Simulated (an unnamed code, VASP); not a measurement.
# BN: VASP beside the unnamed code, part 3 of 3

Aim: how closely do two programs agree when they are given the same cell, functional and k mesh? The cell is taken from a series of runs on this material, whose earlier steps may have relaxed, scaled, displaced or heated it; both programs get it as it stands.

VASP 6.6.1 and the unnamed code.

So far: Set-up; VASP: zone-centre phonons, PBEsol, pair 1; the unnamed code: zone-centre phonons, PBEsol, pair 1.

### 4. Differences

Known differences besides the potentials themselves: fixed occupations in the unnamed code, narrow Gaussian smearing in VASP; VASP's response is taken on the typed mesh, the unnamed code refines its own for the field response alone; the cutoff is 420 eV in the unnamed code and 600 eV in VASP; the unnamed code makes its cores anew for this functional, VASP keeps those of its PBE data sets. Total energies have different zeros and are not compared.

The two programs side by side:

```csv
quantity,unnamed code,VASP,difference
ε∞ xx,4.66,4.66,-0.08 %
ε∞ yy,4.66,4.66,-0.08 %
ε∞ zz,2.55,2.55,-0.03 %
Born charge of B1 (mean of the diagonal) (e),2.03,2.03,0.00
Born charge of N3 (mean of the diagonal) (e),-2.03,-2.03,0.00
optical mode 1 to 2 (cm⁻¹),35.9,32.2,+3.7
optical mode 3 (cm⁻¹),71.7,70.6,+1.65 %
optical mode 4 (cm⁻¹),751.5,752.3,-0.11 %
optical mode 5 (cm⁻¹),793.0,794.0,-0.13 %
optical mode 6 to 7 (cm⁻¹),1362.6,1362.5,+0.00 %
optical mode 8 to 9 (cm⁻¹),1362.7,1362.7,+0.00 %
```

Modes are paired by rising frequency, not by their patterns, so a pair may set unlike modes beside each other; they are those without the splitting of longitudinal modes.

### 5. VASP: zone-centre phonons, PBEsol, pair 2

Second derivatives magnify differences that forces hide, and they need a tight electronic threshold. The cell compared in this pair holds 38.22 Å³, against 37.65 Å³ for the pair before.

Contents of INCAR:

```
SYSTEM = BN
PREC = Accurate
ENCUT = 600
EDIFF = 1E-08
NELM = 120
ISMEAR = 0
SIGMA = 0.01
LREAL = .FALSE.
ALGO = Normal
GGA = PS
NBANDS = 14
LORBIT = 11
LWAVE = .FALSE.
LCHARG = .FALSE.
ISIF = 2
IBRION = 8
LEPSILON = .TRUE.
LASPH = .TRUE.
GGA_COMPAT = .FALSE.
EFERMI = MIDGAP
KPAR = 2
```

Contents of POSCAR:

```
BN
1.0
    2.5043293992      0.0000000000      0.0000000000
   -1.2521646996      2.1688128792      0.0000000000
    0.0000000000      0.0000000000      7.0371833960
B N
2 2
Direct
    0.3333333333      0.6666666667      0.2500000000
    0.6666666667      0.3333333333      0.7500000000
    0.3333333333      0.6666666667      0.7500000000
    0.6666666667      0.3333333333      0.2500000000
```

Contents of KPOINTS:

```
Automatic mesh
0
Gamma
9 9 4
0 0 0
```

The projector-augmented-wave data sets are B and N (PBE family, release 64).

Command:

```bash
> mpirun -np 2 vasp_std
```

Numbers of over 12 decimals in the logs are rounded to 6 here.

The log of the run:

```text
[banner, memory and clock lines left out]
running    2 mpi-ranks, on    1 nodes
[...]
[... a notice as in an earlier step ...]

 LDA part: xc-table for (Slater+PW92), standard interpolation
 POSCAR, INCAR and KPOINTS ok, starting setup
[...]
entering main loop
       N       E                     dE             d eps       ncg     rms          rms(c)
DAV:   1     0.665064263359E+02    0.66506E+02   -0.86807E+03  1008   0.117E+03
DAV:   2    -0.352752283911E+02   -0.10178E+03   -0.91489E+02  1352   0.267E+02
DAV:   3    -0.400331138984E+02   -0.47579E+01   -0.47133E+01  1368   0.593E+01
DAV:   4    -0.400787219141E+02   -0.45608E-01   -0.45592E-01  1226   0.614E+00
[...]
DAV:  13    -0.365777405999E+02   -0.12547E-06   -0.93929E-07  1356   0.762E-03    0.107E-03
DAV:  14    -0.365777406854E+02   -0.85451E-07   -0.16130E-07  1074   0.291E-03    0.286E-04
DAV:  15    -0.365777406816E+02    0.38128E-08   -0.16799E-09  1014   0.374E-04
   1 F= -.36577741E+02 E0= -.36577741E+02  d E =0.000000E+00
[...]
RMM:  14    -0.235168788918E+00   -0.26645E-08    0.68819E-06  3502   0.917E-05    0.600E-08
 first order change of Fermi-energy   0.19946E-03
 force on displaced ion       3 direction 1 : -41.618   0.002   0.000
 Born effective charge ion    3 direction 1 :  -2.707   0.001   0.000
 Linear response progress:
  Degree of freedom:   4/  4
       N       E                     dE             d eps       ncg     rms          rms(c)
RMM:   1    -0.267260059821E+00   -0.26726E+00    0.16184E-01  2191   0.298E+00
RMM:   2    -0.268148296108E+00   -0.88824E-03   -0.21859E-03  1880   0.335E-01    0.190E-01
RMM:   3    -0.268272592690E+00   -0.12430E-03   -0.15148E-03  1822   0.234E-01    0.852E-02
RMM:   4    -0.269190515758E+00   -0.91792E-03   -0.71260E-04  1882   0.155E-01    0.151E-02
[...]
RMM:  11    -0.269139469118E+00   -0.11944E-07    0.10472E-09  2157   0.788E-05    0.149E-06
RMM:  12    -0.269139456386E+00    0.12732E-07   -0.25256E-08  2005   0.767E-05    0.341E-07
RMM:  13    -0.269139457797E+00   -0.14114E-08    0.22355E-08  1565   0.745E-05    0.138E-07
 first order change of Fermi-energy   0.82866E-04
 force on displaced ion       3 direction 3 :   0.000  -0.000 -13.629
 Born effective charge ion    3 direction 3 :  -0.000  -0.000  -0.646
 Born effective charges drift removed
 Linear response finished
```

OUTCAR, selected parts (step 5):

```text
  Total        0.0693109      0.0693109     -0.0611070      0.0000000     -0.0000000      0.0000000
  in kB        2.9053573      2.9053573     -2.5614677      0.0000000     -0.0000000      0.0000000
  external PRESSURE =       1.0830823 kB  Pullay stress =       0.0000000 kB

 POSITION                                       TOTAL-FORCE (eV/Angst)
 -----------------------------------------------------------------------------------
     -0.00000      1.44588      1.75930         0.000000     -0.000000      0.000000
      1.25216      0.72294      5.27789        -0.000000      0.000000      0.000000
     -0.00000      1.44588      5.27789        -0.000000     -0.000000      0.000000
      1.25216      0.72294      1.75930         0.000000      0.000000      0.000000
 -----------------------------------------------------------------------------------
    total drift:                               -0.000000      0.000000      0.000000

 MACROSCOPIC STATIC DIELECTRIC TENSOR (including local field effects in DFT)
 ------------------------------------------------------
           4.612815     0.000000     0.000000
           0.000000     4.612815     0.000000
           0.000000    -0.000000     2.495017
 ------------------------------------------------------

 MACROSCOPIC STATIC DIELECTRIC TENSOR IONIC CONTRIBUTION
 ------------------------------------------------------
           1.667324     0.000000    -0.000000
           0.000000     1.667324     0.000000
          -0.000000     0.000000     0.309065
 ------------------------------------------------------

[... 1 part as in an earlier step ...]

[... 1 further part left out ...]
```

### 6. The unnamed code: zone-centre phonons, PBEsol, pair 2

The same cell, functional and mesh now go to the unnamed code.

The cell is taken from a series of runs on this material, whose earlier steps may have relaxed, scaled, displaced or heated it; both programs get it as it stands.

Contents of input.yaml:

```yaml
crystal:
  lattice:
    - [2.5043293992, 0.0, 0.0]
    - [-1.2521646996, 2.1688128792, 0.0]
    - [0.0, 0.0, 7.037183396]
  atoms:
    - { symbol: B, position: [0.3333333333, 0.6666666667, 0.25] }
    - { symbol: B, position: [0.6666666667, 0.3333333333, 0.75] }
    - { symbol: "N", position: [0.3333333333, 0.6666666667, 0.75] }
    - { symbol: "N", position: [0.6666666667, 0.3333333333, 0.25] }
kpoints:
  mp_grid: { grid: [9, 9, 4] }
hamiltonian:
  xc: pbesol
scf:
  occupations: { method: fixed }
output:
  eigenvalues: true
phonons:
  method: dfpt
  dielectric: true
  rigid_motions: translations
basis:
  ecutwfc: 340
```

Command:

```bash
> dft run input.yaml --threads 4 --pin off --max-ram 7168MiB --backend cpu --events-out ev --progress --plain --runs-dir out
```

The log of the run:

```text
Warning: basis.ecutwfc = 340 eV is below the records' recommended 420 eV, and the density's cutoff is lower with it unless basis.ecutrho_ratio is high enough to keep the records' density cutoff: compare with a run at a higher cutoff
[...]
Crystal: 4 atoms, lattice volume = 38.222 Å³
Basis set: ecut = 340 eV, 561 PW (Γ), exchange–correlation on 32×32×96 points (8 copies of the dense FFT grid, shifted against one another)
[...]
optical modes at Γ + LO–TO along q̂ = [1.0000, 0.0000, 0.0000]:
      ω (cm⁻¹)  modes    IR ((D/Å)²/amu)
[...]
optical modes at Γ + LO–TO along q̂ = [0.0000, 1.0000, 0.0000]:
      ω (cm⁻¹)  modes    IR ((D/Å)²/amu)
[...]
optical modes at Γ + LO–TO along q̂ = [0.0000, 0.0000, 1.0000]:
      ω (cm⁻¹)  modes    IR ((D/Å)²/amu)
[...]
792.52      1             0.0000
        797.83      1             3.1121
       1370.60      2             0.0000
       1370.73      2           111.3379
[key lines of the parts left out:]
SCF converged after 7 iterations
Free energy (F): -1067.379640 eV
Fermi energy:    4.077734 eV
```

Wall time 28 s (4 threads of Arm Neoverse N1, shared host); peak memory 0.56 GiB.

### 7. Comparison

What differs besides the data sets and the points named for the pairs above, as far as they apply: the cutoff is 340 eV in the unnamed code and 600 eV in VASP; the unnamed code's log warns that its cutoff lies below the recommended one. Total energies have different zeros and are not compared.

Compared:

```csv
quantity,unnamed code,VASP,difference
ε∞ xx,4.61,4.61,-0.08 %
ε∞ yy,4.61,4.61,-0.08 %
ε∞ zz,2.49,2.50,-0.03 %
Born charge of B1 (mean of the diagonal) (e),2.02,2.02,0.00
Born charge of N3 (mean of the diagonal) (e),-2.02,-2.02,0.00
optical mode 1 to 2 (cm⁻¹),35.7,27.7,+8.0
optical mode 3 (cm⁻¹),70.9,60.6,+16.99 %
optical mode 4 (cm⁻¹),752.9,755.2,-0.30 %
optical mode 5 (cm⁻¹),792.5,794.5,-0.25 %
optical mode 6 to 7 (cm⁻¹),1370.6,1361.6,+0.66 %
optical mode 8 to 9 (cm⁻¹),1370.7,1361.9,+0.65 %
```

Modes are paired by rising frequency, not by their patterns, so a pair may set unlike modes beside each other; they are those without the splitting of longitudinal modes.

### 8. The unnamed code: zone-centre phonons, PBEsol, pair 3

Second derivatives magnify differences that forces hide, and they need a tight electronic threshold. The cell compared in this pair holds 38.80 Å³, against 38.22 Å³ for the pair before.

The cell is taken from a series of runs on this material, whose earlier steps may have relaxed, scaled, displaced or heated it; both programs get it as it stands.

input.yaml, the sections that differ from step 6:

```yaml
crystal:
  lattice:
    - [2.5045713938, 0.0, 0.0]
    - [-1.2522856969, 2.1690224526, 0.0]
    - [0.0, 0.0, 7.1413609338]
  atoms:
    - { symbol: B, position: [0.3333333333, 0.6666666667, 0.25] }
    - { symbol: B, position: [0.6666666667, 0.3333333333, 0.75] }
    - { symbol: "N", position: [0.3333333333, 0.6666666667, 0.75] }
    - { symbol: "N", position: [0.6666666667, 0.3333333333, 0.25] }
# kpoints, hamiltonian, scf, output, phonons: as in step 6
# basis: removed
```

The log of the run:

```text
[...]
Crystal: 4 atoms, lattice volume = 38.795 Å³
Basis set: ecut = 420 eV, 761 PW (Γ), exchange–correlation on 36×36×96 points (8 copies of the dense FFT grid, shifted against one another)
Bands: 12, of which v1, the nominal top of the filled ones, is band 8 counted from 1 (7 counted from 0)
Symmetry: 24 space group operations
k-points: 95 of 324 (irreducible under 2 space group operations, time reversal used)
[...]
optical modes at Γ + LO–TO along q̂ = [1.0000, 0.0000, 0.0000]:
      ω (cm⁻¹)  modes    IR ((D/Å)²/amu)
[...]
optical modes at Γ + LO–TO along q̂ = [0.0000, 1.0000, 0.0000]:
      ω (cm⁻¹)  modes    IR ((D/Å)²/amu)
[...]
optical modes at Γ + LO–TO along q̂ = [0.0000, 0.0000, 1.0000]:
      ω (cm⁻¹)  modes    IR ((D/Å)²/amu)
[...]
794.17      1             0.0000
        799.60      1             2.9401
       1361.31      2             0.0000
       1361.46      2           111.0521
[key lines of the parts left out:]
SCF converged after 7 iterations
Free energy (F): -1067.558622 eV
Fermi energy:    3.922921 eV
```

Run time: 22 s. Hardware: 4 threads of Arm Neoverse N1, shared host; peak memory 0.48 GiB.

### 9. VASP: zone-centre phonons, PBEsol, pair 3

The same cell, functional and mesh now go to VASP, with its own data sets.

INCAR is that of step 5.

Contents of POSCAR:

```
BN
1.0
    2.5045713938      0.0000000000      0.0000000000
   -1.2522856969      2.1690224526      0.0000000000
    0.0000000000      0.0000000000      7.1413609338
B N
2 2
Direct
    0.3333333333      0.6666666667      0.2500000000
    0.6666666667      0.3333333333      0.7500000000
    0.3333333333      0.6666666667      0.7500000000
    0.6666666667      0.3333333333      0.2500000000
```

KPOINTS is that of step 5.

Command:

```bash
> mpirun -np 2 vasp_std
```

The log of the run:

```text
[... set-up lines as in an earlier step ...]
 entering main loop
       N       E                     dE             d eps       ncg     rms          rms(c)
DAV:   1     0.642274888970E+02    0.64227E+02   -0.86663E+03  1008   0.117E+03
DAV:   2    -0.354841847907E+02   -0.99712E+02   -0.90019E+02  1410   0.263E+02
DAV:   3    -0.400492854699E+02   -0.45651E+01   -0.45284E+01  1332   0.579E+01
DAV:   4    -0.400933349113E+02   -0.44049E-01   -0.44010E-01  1182   0.582E+00
[...]
DAV:  13    -0.365776239315E+02   -0.15026E-06   -0.10349E-06  1338   0.812E-03    0.114E-03
DAV:  14    -0.365776240297E+02   -0.98203E-07   -0.18796E-07  1092   0.313E-03    0.338E-04
DAV:  15    -0.365776240249E+02    0.48167E-08   -0.20674E-09  1026   0.445E-04
   1 F= -.36577624E+02 E0= -.36577624E+02  d E =0.000000E+00
 Linear response reoptimize wavefunctions to high precision
DAV:   1    -0.365776240230E+02    0.18902E-08   -0.80294E-10   858   0.233E-04
DAV:   2    -0.365776240230E+02   -0.90949E-11   -0.83301E-11   666   0.114E-04
 Linear response G [H, r] |phi>, progress :
  Direction:   1
[...]
RMM:  13    -0.235173138040E+00    0.94028E-08    0.24941E-07  3923   0.952E-05    0.913E-08
 first order change of Fermi-energy   0.19523E-03
 force on displaced ion       3 direction 1 : -41.591   0.003   0.000
 Born effective charge ion    3 direction 1 :  -2.706   0.001   0.000
 Linear response progress:
  Degree of freedom:   4/  4
       N       E                     dE             d eps       ncg     rms          rms(c)
RMM:   1    -0.267467715119E+00   -0.26747E+00    0.16319E-01  2196   0.298E+00
RMM:   2    -0.268441432533E+00   -0.97372E-03   -0.22041E-03  1879   0.333E-01    0.190E-01
RMM:   3    -0.268562087260E+00   -0.12065E-03   -0.15199E-03  1836   0.234E-01    0.852E-02
RMM:   4    -0.269478681540E+00   -0.91659E-03   -0.71995E-04  1888   0.155E-01    0.151E-02
[...]
RMM:  11    -0.269421530938E+00   -0.10592E-07   -0.14640E-08  2201   0.107E-04    0.167E-06
RMM:  12    -0.269421514637E+00    0.16301E-07   -0.13036E-08  2035   0.105E-04    0.429E-07
RMM:  13    -0.269421514913E+00   -0.27613E-09   -0.18545E-08  1647   0.102E-04    0.132E-07
 first order change of Fermi-energy   0.82964E-04
 force on displaced ion       3 direction 3 :   0.000   0.000 -13.652
 Born effective charge ion    3 direction 3 :   0.000  -0.000  -0.625
 Born effective charges drift removed
 Linear response finished
```

OUTCAR, selected parts (step 9):

```text
  Total        0.0409767      0.0409767     -0.0911879      0.0000000      0.0000000      0.0000000
  in kB        1.6922671      1.6922671     -3.7659030      0.0000000      0.0000000      0.0000000
  external PRESSURE =      -0.1271229 kB  Pullay stress =       0.0000000 kB

 POSITION                                       TOTAL-FORCE (eV/Angst)
 -----------------------------------------------------------------------------------
     -0.00000      1.44601      1.78534         0.000000     -0.000000      0.000000
      1.25229      0.72301      5.35602        -0.000000     -0.000000      0.000000
     -0.00000      1.44601      5.35602        -0.000000     -0.000000      0.000000
      1.25229      0.72301      1.78534         0.000000      0.000000      0.000000
 -----------------------------------------------------------------------------------
    total drift:                                0.000000     -0.000000      0.000000

 MACROSCOPIC STATIC DIELECTRIC TENSOR (including local field effects in DFT)
 ------------------------------------------------------
           4.562484     0.000000     0.000000
           0.000000     4.562484     0.000000
           0.000000    -0.000000     2.440947
 ------------------------------------------------------

 MACROSCOPIC STATIC DIELECTRIC TENSOR IONIC CONTRIBUTION
 ------------------------------------------------------
           1.643283    -0.000000     0.000000
           0.000000     1.643283    -0.000000
           0.000000    -0.000000     0.283167
 ------------------------------------------------------

[... 1 part as in an earlier step ...]

[... 1 further part left out ...]
```

### 10. Differences

The two programs side by side:

```csv
quantity,unnamed code,VASP,difference
ε∞ xx,4.56,4.56,-0.07 %
ε∞ yy,4.56,4.56,-0.07 %
ε∞ zz,2.44,2.44,-0.03 %
Born charge of B1 (mean of the diagonal) (e),2.01,2.01,0.00
Born charge of N3 (mean of the diagonal) (e),-2.01,-2.01,0.00
optical mode 1 to 2 (cm⁻¹),30.9,27.5,+3.4
optical mode 3 (cm⁻¹),53.8,50.5,+6.68 %
optical mode 4 (cm⁻¹),757.0,757.8,-0.09 %
optical mode 5 (cm⁻¹),794.2,795.0,-0.11 %
optical mode 6 to 7 (cm⁻¹),1361.3,1361.1,+0.01 %
optical mode 8 to 9 (cm⁻¹),1361.5,1361.4,+0.00 %
```

Modes are paired by rising frequency, not by their patterns, so a pair may set unlike modes beside each other; they are those without the splitting of longitudinal modes.

### 11. Outcome

```yaml
r_m_s_difference_of_the_optical_zone_centre_modes_each_program_s_sorted_by_frequency_zone_centre_phonons_pbesol_pair_1: 1.8 cm⁻¹
difference_in_optical_mode_3_zone_centre_phonons_pbesol_pair_1: +1.6 %
r_m_s_difference_of_the_optical_zone_centre_modes_each_program_s_sorted_by_frequency_zone_centre_phonons_pbesol_pair_2: 7.9 cm⁻¹
difference_in_optical_mode_3_zone_centre_phonons_pbesol_pair_2: +17.0 %
r_m_s_difference_of_the_optical_zone_centre_modes_each_program_s_sorted_by_frequency_zone_centre_phonons_pbesol_pair_3: 2.0 cm⁻¹
difference_in_optical_mode_3_zone_centre_phonons_pbesol_pair_3: +6.7 %
```

In words: The r.m.s. difference of the optical zone-centre modes, each program's sorted by frequency is 1.8 cm⁻¹ (zone-centre phonons, PBEsol, pair 1). Among the rows given in per cent, the largest difference of the zone-centre phonons, PBEsol, pair 1 pair is in optical mode 3, +1.6 %. Among the rows given in per cent, the largest difference of the zone-centre phonons, PBEsol, pair 2 pair is in optical mode 3, +17.0 %. What causes the difference of the zone-centre phonons, PBEsol, pair 2 pair stays open here; the unnamed code's own log doubts the convergence of this run. Among the rows given in per cent, the largest difference of the zone-centre phonons, PBEsol, pair 3 pair is in optical mode 3, +6.7 %. How closely two codes agree says nothing of how well the functional describes the real material.

[Lines on the potential files, build, host, timing and source positions are cut from VASP's logs without a mark.]

[Logs are printed without paths, hosts, clocks, repeated set-up lines and the standing remarks that a program may print on its own settings, such as how far it seeks lower states.]

[Hosts, paths, dates, database ids (printed as entryN), source tags and the programs' standing remarks are cut or masked in the printed files.]

[VASP runs that did not converge can be left out without a line of their own.]
